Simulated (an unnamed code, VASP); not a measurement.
## NiH2O2: VASP beside the unnamed code

Wanted: the spread between two codes on one cell, functional and k mesh. The cell is taken from a series of runs on this material, whose earlier steps may have relaxed, scaled, displaced or heated it; both programs get it as it stands.

Calculated with the unnamed code; plane waves, with VASP 6.6.1 beside it; PBEsol, DFT+U.

**1. Set-up**

It takes space group P-3m1 (No. 164, trigonal). The conventional cell has a = 3.141 Å, b = 3.141 Å, c = 4.458 Å, α = 90.00°, β = 90.00°, γ = 120.00°. Nearest to Ni lie 6 O at 2.08 Å. Nearest to H lie 1 O at 0.98 Å. Nearest to O lie 1 H at 0.98 Å and 3 Ni at 2.08 Å. Farther neighbours and most contacts between anions are not listed.

As a file:

```cif
data_structure
_symmetry_space_group_name_H-M 'P-3m1'
_symmetry_Int_Tables_number 164
_cell_length_a 3.1412
_cell_length_b 3.1412
_cell_length_c 4.4577
_cell_angle_alpha 90.000
_cell_angle_beta 90.000
_cell_angle_gamma 120.000
_cell_volume 38.09
loop_
_atom_site_label
_atom_site_type_symbol
_atom_site_symmetry_multiplicity
_atom_site_Wyckoff_symbol
_atom_site_fract_x
_atom_site_fract_y
_atom_site_fract_z
_atom_site_occupancy
Ni1 Ni 1 a 0.00000 0.00000 0.00000 1
H1 H 2 d 0.33333 0.66667 0.44624 1
O1 O 2 d 0.33333 0.66667 0.22704 1
```

**2. The unnamed code: zone-centre phonons, PBEsol, DFT+U**

The unnamed code runs on its PAW soft_1 files.

Second derivatives magnify differences that forces hide, and they need a tight electronic threshold.

Input file input.yaml:

```yaml
crystal:
  lattice:
    - [3.1411933177, 0.0, 0.0]
    - [-1.5705966589, 2.7203532113, 0.0]
    - [0.0, 0.0, 4.4577195847]
  atoms:
    - { symbol: Ni, position: [0.0, 0.0, 0.0], spin: 1.89 }
    - { symbol: H, position: [0.3333333333, 0.6666666667, 0.4462401102] }
    - { symbol: H, position: [0.6666666667, 0.3333333333, 0.5537598898] }
    - { symbol: O, position: [0.3333333333, 0.6666666667, 0.2270387609] }
    - { symbol: O, position: [0.6666666667, 0.3333333333, 0.7729612391] }
kpoints:
  mp_grid: { grid: [9, 9, 8] }
hamiltonian:
  xc: pbesol
  hubbard:
    sites: [{ species: Ni, l: d, u_eff: 6.2 }]
    projectors: ortho-atomic
  pseudopotentials: { kind: paw, paw: { folder: soft_1 }, xc_functional: pbe }
scf:
  occupations: { method: gaussian, width: 0.02 }
  convergence: { dr2_threshold: 1.0e-10 }
output:
  eigenvalues: true
  populations: true
magnetization:
  spin_polarized: true
phonons:
  method: dfpt
  dielectric: true
  rigid_motions: translations
```

On the command line:

```
> dft run input.yaml --threads 8 --pin off --max-ram 16384MiB --backend cpu --events-out ev --progress --plain --runs-dir out
```

Numbers of over 12 decimals in the logs are rounded to 6 here.

Output:

```text
Engine: dft, aarch64-unknown-linux-gnu
Pseudopotentials: kind: paw
Pseudopotential: Ni, paw, valence charge 18, recommended cutoff 420 eV (normal), soft_1/Ni.paw
Pseudopotential: H, paw, valence charge 1, recommended cutoff 420 eV (normal), soft_1/H.paw
Pseudopotential: O, paw, valence charge 6, recommended cutoff 420 eV (normal), soft_1/O.paw
Functional definition: PBEsol
  exchange = pbesol_x
  correlation = pbesol_c
Crystal: 5 atoms, lattice volume = 38.092 Å³
Basis set: ecut = 420 eV, 747 PW (Γ), exchange–correlation on 48×48×60 points (8 copies of the dense FFT grid, shifted against one another)
Bands: 22, of which v1, the nominal top of the filled ones, is band 16 counted from 1 (15 counted from 0)
Symmetry: 12 space group operations
Space group: P-3m1 (ITA 164), of the structure as read, at distance tolerance 3.4e-5 Å
Magnetic group: BNS 164.85 (UNI 1315), of the structure as read, at distance tolerance 3.4e-5 Å
k-points: 81 of 648
Non-local potential: Ni, projectors of the file, l = 0: 3, l = 1: 2, l = 2: 3, l = 3: 1
Non-local potential: H, projectors of the file, l = 0: 2, l = 1: 1
Non-local potential: O, projectors of the file, l = 0: 2, l = 1: 2, l = 2: 1
PAW form: soft (Blöchl's): semilocal exchange-correlation on the pseudo side does not see the compensation charge
PAW frozen core: Ni, regenerated for the run's functional, and the local potential with it (the file was generated under x = pbe(κ = 0.804, μ = 0.219515), c = pbe(β = 0.066725))
PAW frozen core: O, regenerated for the run's functional, and the local potential with it (the file was generated under x = pbe(κ = 0.804, μ = 0.219515), c = pbe(β = 0.066725))
PAW one-centre angular grid: Ni, 590 points (default); XC on 64 Gauss nodes
PAW one-centre angular grid: H, 110 points (default); XC on 64 Gauss nodes
PAW one-centre angular grid: O, 110 points (default); XC on 64 Gauss nodes
Initial density: superposition of atomic densities (chi_scale 0.1, normalization cell, long waves kept (reshape's long-wave potential 0.12 eV rms))
Starting moments: Σ|m| = 1.89 μB on 1 of 5 sites
Initial wavefunctions: pseudopotential atomic-orbital guess
Functional: x = pbesol(κ = 0.804, μ = 0.123457), c = pbesol(β = 0.046)
SCF 1 converged in 18 iterations: F = -6956.012279 eV  dr2 = 3.11e-12
  greatest PAW one-centre occupation: 1.002 electrons in one spin orbital (limit 2), on the Ni atom at site 0 (counted from 0), in its partial waves of l = 1
Symmetry: 6 space group operations
k-points: 117 of 648
Initial density: read from a saved state, or passed on in memory by an earlier SCF of this step, an earlier step, the calling program or the single point that the run made first
Starting moments: Σ|m| = 1.89 μB on 1 of 5 sites; this step starts from the density that it was given
Initial wavefunctions: those read from a saved state, or passed on in memory by an earlier step or the calling program
a single point of the input's cell can leave the moments in the input for a lower state (scf.lower_state_search): this run first made a single point of its cell. This run's own SCFs start from the density of the state that the single point found, with the moments in the input. The single point stayed on the moments in the input.
k-points: 185 of 648 (irreducible under 2 space group operations, time reversal used)
Stability of the state it starts from, as read at its close in the collinear treatment: not read negative (Ritz values of 1 − χ₀K, real part plus size of imaginary part, from 0.34 to 0.71, by its mixing steps under the symmetry group of the SCF that read it); its run was given moments
iter 1 solved again at ethr=6.74e-8 eV; its pass at ethr=3.10e-3 eV (dr2=2.16e-5 eV) is discarded
SCF iter   1: F=—  HF=-6956.012286 eV  |F-HF|=—  |Δ(HF+E_count)|=         —  Δρ=2.47e-7 (↑1.29e-7 ↓2.47e-7)  dr2=2.72e-11  dr2_m=3.63e-12  M=2.000 μB ∫|m|=2.024 μB  β_m=0.30  ethr=6.74e-8  ⟨swp⟩=3.1  Hψ=57330  notcnv=0
eigensolver tolerance schedule: the retry pair's looser diagonalisation over-reported the residual by 791715.27 of it (diagonalisation noise at an unbounded share of the residual, at the tolerance the schedule requests for it); recorded, not acted on — ethr = c·dr2/N_el stays at c = 1.0e-1
preconditioner: auto → none  [insulator: Δε(μ)=3.018 eV  Ē_g=15.467 eV  σ=0.020 eV  W_gap=1.00  n_scr=8 (ndim 8)  ℏωp=29.5 eV  f_vac=0.036  D(μ)=0.00/eV (n_scr^D=0)  ε∞_Penn≈4.6]
SCF iter   2: F=—  HF=-6956.012279 eV  |F-HF|=—  |Δ(HF+E_count)|=   6.97e-6  Δρ=1.63e-7 (↑1.58e-7 ↓1.63e-7)  dr2=2.30e-11  dr2_m=1.99e-12  M=2.000 μB ∫|m|=2.024 μB  β_m=0.25  ethr=1.00e-12  ⟨swp⟩=8.0  Hψ=46124  notcnv=0
SCF iter   3: F=-6956.012279 eV  HF=-6956.012279 eV  |F-HF|=9.09e-13  |Δ(HF+E_count)|=  3.64e-12  Δρ=9.91e-8 (↑9.47e-8 ↓9.91e-8)  dr2=5.16e-12  dr2_m=1.55e-12  M=2.000 μB ∫|m|=2.024 μB  ethr=1.00e-12  ⟨swp⟩=3.7  Hψ=29224  notcnv=0
[...]
DFPT response loops at q = (0, 0, 0) (fractional): preconditioner auto → none (the input reference at scf.mixing.eps_inf says where Resta's filter doesn't serve); β = 0.30; Anderson in place of MSR1
[...]
SCF iter   6: F=—  HF=-6956.014949 eV  |F-HF|=—  |Δ(HF+E_count)|=   6.89e-9  Δρ=1.78e-6 (↑3.50e-7 ↓1.78e-6)  dr2=5.05e-10  dr2_m=3.13e-10  M=2.000 μB ∫|m|=2.024 μB  β_m=0.87  ethr=2.97e-11
SCF iter   7: F=—  HF=-6956.014949 eV  |F-HF|=—  |Δ(HF+E_count)|=  9.04e-10  Δρ=7.27e-7 (↑4.19e-7 ↓7.27e-7)  dr2=3.45e-10  dr2_m=4.57e-11  M=2.000 μB ∫|m|=2.024 μB  β_m=0.92  ethr=1.58e-12
SCF iter   8: F=—  HF=-6956.014949 eV  |F-HF|=—  |Δ(HF+E_count)|=  2.86e-10  Δρ=6.39e-7 (↑5.01e-7 ↓6.39e-7)  dr2=3.37e-10  dr2_m=1.88e-11  M=2.000 μB ∫|m|=2.024 μB  β_m=0.83  ethr=1.08e-12
SCF iter   9: F=-6956.014949 eV  HF=-6956.014949 eV  |F-HF|=6.00e-11  |Δ(HF+E_count)|=  2.09e-11  Δρ=4.08e-7 (↑1.97e-7 ↓4.08e-7)  dr2=9.05e-11  dr2_m=1.00e-11  M=2.000 μB ∫|m|=2.024 μB  ethr=1.05e-12
SCF 1 converged in 9 iterations: F = -6956.014949 eV  dr2 = 9.05e-11
DFPT response loops at Γ: mixed as the last ones told, above
SCF converged after 3 iterations
Magnetization: 2.0000 μB (17.0000 up, 15.0000 down)
Absolute magnetization: 2.0191 μB (∫|ρ↑−ρ↓|, with the PAW one-centre terms)
Spin contamination: 0.0018 ħ² per cell (⟨S²⟩ above its minimum at these occupations)
Per-site moments (μB) at R_I (Å): [(1.714984, 0.856703), (0.000892491, 0.403069), (0.000892491, 0.403069), (0.049241, 0.403069), (0.049241, 0.403069)]
Free energy (F): -6956.012279 eV
Harris-Foulkes:  -6956.012279 eV  (|F-HF|=9.09e-13)
Internal energy: -6956.012279 eV  (E = F + TS)
E sigma→0 (E₀):  -6956.012279 eV
Fermi energy:    8.054557 eV
--- Per-component energies (eV) ---
  E_band       = -525.765066
  E_kinetic    = 693.350489
  E_local      = -4927.964095  (includes V_loc(G=0)·N_el)
  E_nonlocal   = -2.963960
  E_hartree    = 2380.746215
  E_xc         = -267.140516
  E_vxc        = -344.382815  (∫ρ·V_xc dr)
  E_hubbard    = 0.863799  (on-site DFT+U / exact-exchange correction)
  E_vhub       = -23.951371  (the Hubbard potential's part of the band-sum identity)
  E_paw        = -1936.448187  (= ΣΔE_a)
  E_vpaw       = -681.345991  (= ΣTr[D̂ρ^β])
  E_aug_tail   = 0.000284  (compensation charges beyond the density's cutoff)
  E_ewald      = -2896.724173
  E_core_change = 0.267865  (= ΣΔE_core)
  E_smearing   = -0.000000  (= −TS)
  E_closure    = 0.000000  (closes the sum)
  Σ components = -6956.012279   (vs F -6956.012279, Δ=0.00e0)
--- Band table (eV; the first three rows and the last of 370) ---
  k-point 0 ↑: bands = [... 12 lower, 2.6500, 5.2314, 5.2314, 6.2919, 6.2919, 9.5634, 13.3316, 17.9721, ... 2 higher]
  k-point 1 ↑: bands = [... 12 lower, 2.6846, 5.1943, 5.1943, 6.3317, 6.3317, 9.8138, 13.4284, 17.7705, ... 2 higher]
  k-point 2 ↑: bands = [... 12 lower, 2.7017, 5.1129, 5.1129, 6.4184, 6.4184, 10.4633, 13.6080, 17.3782, ... 2 higher]
  k-point 184 ↓: bands = [... 12 lower, 3.8046, 4.3169, 4.9493, 10.3035, 10.5681, 14.1465, 15.5861, 17.1354, ... 2 higher]
Occupation matrices written to <dir>
--- Phonons (Γ-DFPT): 6 representative perturbations + reference (Σ response iterations 68) ---
  k mesh reduced under 2 symmetry operations, with k and −k counted as one. Each operation leaves every solved perturbation unchanged. A smaller set is not considered because the run has a Hubbard term
  ASR residual: 8.414e-5 → 0.000e0 eV/Å²; symmetrization residual: 3.973e-8 eV/Å²
  ASR residual per site (eV/Å²): 6.32e-5 2.32e-5 2.32e-5 8.41e-5 8.41e-5
  Γ frequencies (cm⁻¹): 0.00 0.00 0.00 311.99 311.99 343.11 343.11 411.12 446.18 492.42 492.42 907.83 907.83 3564.44 3617.78
  ε∞ (high-frequency dielectric tensor):
        3.615761     0.000000    -0.000000
        0.000000     3.615761    -0.000000
       -0.000000    -0.000000     3.343298
  ε⁰ (static dielectric tensor: ions relaxed, cell fixed):
        7.641722     0.000000     0.000000
        0.000000     7.641722     0.000000
        0.000000     0.000000     4.398713
  ε⁰ − ε∞ (ionic part):
        4.025961     0.000000     0.000000
        0.000000     4.025961     0.000000
        0.000000     0.000000     1.055415
  softest optical mode at Γ: 311.99 cm⁻¹; the repairs (sum rule, projections) moved no ω² at Γ by more than (2.53 cm⁻¹)²
  Born effective charges Z* (e; rows j = field, columns β = displacement):
    site 0:
         2.15389    0.00000   -0.00000
         0.00000    2.15389   -0.00000
        -0.00000   -0.00000    1.63258
    site 1:
         0.39595   -0.00000   -0.00000
         0.00000    0.39595   -0.00000
        -0.00000   -0.00000    0.52144
    site 2:
         0.39595   -0.00000   -0.00000
         0.00000    0.39595   -0.00000
        -0.00000   -0.00000    0.52144
    site 3:
        -1.47289   -0.00000    0.00000
        -0.00000   -1.47289    0.00000
         0.00000    0.00000   -1.33773
    site 4:
        -1.47289   -0.00000    0.00000
        -0.00000   -1.47289    0.00000
         0.00000    0.00000   -1.33773
  Z* charge neutrality: 6.954e-5 e pre-enforcement
  solved inside a basis spanned on kpoints, on 10×10×8 k-points, its susceptibility summed on 14×14×10: ε∞ is read to err by 8.3e-3, Z* by 1.9e-2 e (field_mesh: kpoints solves on kpoints); Z* is corrected for what the basis lacks
  optical modes at Γ without the LO–TO term, one row a degenerate level:
      ω (cm⁻¹)  modes    IR ((D/Å)²/amu)
[...]
optical modes at Γ + LO–TO along q̂ = [1.0000, 0.0000, 0.0000]:
      ω (cm⁻¹)  modes    IR ((D/Å)²/amu)
[...]
optical modes at Γ + LO–TO along q̂ = [0.0000, 1.0000, 0.0000]:
      ω (cm⁻¹)  modes    IR ((D/Å)²/amu)
[...]
optical modes at Γ + LO–TO along q̂ = [0.0000, 0.0000, 1.0000]:
      ω (cm⁻¹)  modes    IR ((D/Å)²/amu)
        311.99      2             0.0000
        343.11      2             4.1110
        446.18      1             0.0000
        466.89      1             2.8652
        492.42      2            26.4022
        907.83      2             0.0000
       3564.44      1             0.0000
       3654.01      1            15.7896
--- Löwdin populations: 5 sites ---
  site symbol       q [e]    m [muB]
     0     Ni     16.7725     1.6990
     1      H      0.6430     0.0021
     2      H      0.6430     0.0021
     3      O      6.8676     0.1468
     4      O      6.8676     0.1468
  spilling = 0.006448 (of n_electrons = 32.000000)
```

Run time: 2 min. Hardware: 8 threads of Arm Neoverse V1, shared host; peak memory 2.6 GiB.

In the SCF lines HF is the Harris–Foulkes energy and dr2 the Hartree energy of the density residual, in eV; the loop may stop once dr2 is under the threshold and the program's other checks hold. Hψ counts applications of the Hamiltonian.

(Part 1 of 2 ends here.)

[Lines on the potential files, build, host, timing and source positions are cut from VASP's logs without a mark.]

[Logs are printed without paths, hosts, clocks, repeated set-up lines and the standing remarks that a program may print on its own settings, such as how far it seeks lower states.]

[Hosts, paths, dates, database ids (printed as entryN), source tags and the programs' standing remarks are cut or masked in the printed files.]

[VASP runs that did not converge can be left out without a line of their own.]
